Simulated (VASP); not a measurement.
# InSe: structure and properties in VASP

What structure does InSe take at this level, and what are its properties? The steps: relaxing cell and atoms (LDA), second relaxation, single point with fields (LDA), bands along the symmetry lines (LDA), total and projected DOS (LDA), zone-centre phonons (LDA), independent-particle dielectric function (LDA), core levels (LDA), bands along the symmetry lines (LDA + SOC) and bands along the symmetry lines (HSE06). The start is a cell from a database of measured crystal structures.

Main program and level: VASP 6.6.1; LDA; plane waves and PAW (In_d, Se), in the first sound run; inputs show where later runs differ.

### 1. The structure

Before any relaxation, the start is as follows. It takes space group R3m (No. 160, trigonal). The conventional cell has a = 4.000 Å, b = 4.000 Å, c = 24.950 Å, α = 90.00°, β = 90.00°, γ = 120.00°. Nearest to In lie 3 Se at 2.64 Å and 1 In at 2.80 Å. Nearest to Se lie 3 In at 2.64 Å. Se has 3 In at 2.64 Å nearest. Farther neighbours and most contacts between anions are not listed.

Coordinates:

```
In Se
1.0
     2.00000    1.15470    8.31667
    -2.00000    1.15470    8.31667
     0.00000   -2.30940    8.31667
In Se
2 2
Direct
  0.00000 0.00000 0.00000
  0.11220 0.11220 0.11220
  0.61550 0.61550 0.61550
  0.83000 0.83000 0.83000
```

### 2. Relaxing cell and atoms (LDA)

Properties are meant for the cell that this level of theory prefers, so cell and atoms are relaxed first (ISIF = 3) until forces and stress are small; EDIFFG sets the threshold. LDA, the lowest rung, knows the local density alone.

The input, INCAR:

```
SYSTEM = InSe
PREC = Accurate
ENCUT = 400
EDIFF = 1E-06
NELM = 100
ISMEAR = 0
SIGMA = 0.05
LREAL = .FALSE.
ALGO = Normal
GGA = CA
NBANDS = 25
LORBIT = 11
LWAVE = .FALSE.
LCHARG = .FALSE.
KPAR = 4
IBRION = 2
NSW = 60
ISIF = 3
EDIFFG = -0.01
```

The input, POSCAR:

```
InSe
1.0
    2.0000000000      1.1547005384      8.3166666667
   -2.0000000000      1.1547005384      8.3166666667
    0.0000000000     -2.3094010768      8.3166666667
In Se
2 2
Direct
    0.0000000000      0.0000000000      0.0000000000
    0.1122000000      0.1122000000      0.1122000000
    0.6155000000      0.6155000000      0.6155000000
    0.8300000000      0.8300000000      0.8300000000
```

The input, KPOINTS:

```
Automatic mesh
0
Gamma
7 7 7
0 0 0
```

Potentials, in the order of the species: In_d and Se (LDA family, release 64).

Launch:

```bash
$ mpirun -np 4 vasp_std
```

Then come: second relaxation; single point with fields (LDA); bands along the symmetry lines (LDA); total and projected DOS (LDA); zone-centre phonons (LDA); independent-particle dielectric function (LDA); core levels (LDA); bands along the symmetry lines (LDA + SOC); starting orbitals for the hybrid; bands along the symmetry lines (HSE06).

Q: Predict the relaxed volume and band gap.

With LDA, InSe relaxes to 27.81 Å³/atom in space group R3m (held by the symmetry of the run) and has an indirect gap of 0.187 eV. Against the listed cell the volume lies -3.5 % (a -0.5 %, c -2.4 %). Not obtained: zone-centre phonons (LDA), because the run hit its time limit.

```
relaxed volume                                             : 27.81 Å³/atom
band gap                                                   : 0.187 eV, indirect (least direct gap of that run 0.189 eV)
gap among the points of the DOS mesh alone, an upper bound : 0.188 eV
strongest peak of ε2, mean over directions                 : 3.42 eV
shallowest level of the frozen cores                       : Se4 3d, 47.5 eV deep
band gap (LDA + SOC)                                       : 0.156 eV, indirect (least direct gap of that run 0.167 eV)
```

Not obtained: bands along the symmetry lines (HSE06), because the run hit its time limit. Bands along the symmetry lines (LDA): On this path the gap is nearly direct (within 0.01 eV), 0.19 eV, with the valence top between P1 and Z and the conduction bottom at Z. Bands along the symmetry lines (LDA + SOC): On this path the gap is indirect, 0.16 eV, with the valence top between P1 and Z and the conduction bottom at Z. The least direct gap is 0.17 eV. LASPH was switched on together with spin-orbit coupling, so shifts put down to the coupling hold both changes. Semilocal functionals usually underestimate gaps. The bonds form layers, and without a dispersion term the spacing between them, and what depends on it, is unreliable. No search among competing phases was made, and a listed structure need not be the one stable at ambient conditions. All values are for a static lattice at zero temperature.

Wall times in the study that this comes from, which may hold more runs than are used here (VASP, InSe, 4 atoms, cutoff 400 eV), all on 4 MPI ranks of AMD EPYC 7R43 (Zen 3), shared host:

| run | level | k-mesh | runs | wall time |
| --- | --- | --- | --- | --- |
| cell relaxation | LDA | 7×7×7 | 2 | 2 to 17 min each |
| SCF | LDA | 7×7×7 | 2 | 78 s to 2.8 min each |
| SCF and bands | LDA | 7×7×7 | 1 | 5.7 min |
| SCF and DOS | LDA | 10×10×10 | 1 | 4.6 min |
| SCF and optical response | LDA | 10×10×10 | 1 | 6.9 min |
| SCF and bands | LDA, spin-orbit | 5×5×5 | 1 | 19 min |
| SCF | LDA | 4×4×4 | 1 | 26 s |

[Lines on the potential files, build, host, timing and source positions are cut from VASP's logs without a mark.]

[Logs are printed without paths, hosts, clocks, repeated set-up lines and the standing remarks that a program may print on its own settings, such as how far it seeks lower states.]

[Hosts, paths, dates, database ids (printed as entryN), source tags and the programs' standing remarks are cut or masked in the printed files.]

[A measured line is paired with the nearest computed mode of its activity, which favours agreement.]

[In band tables of VASP the shares of atoms and orbitals are scaled to a sum of 1 inside the atoms' spheres.]
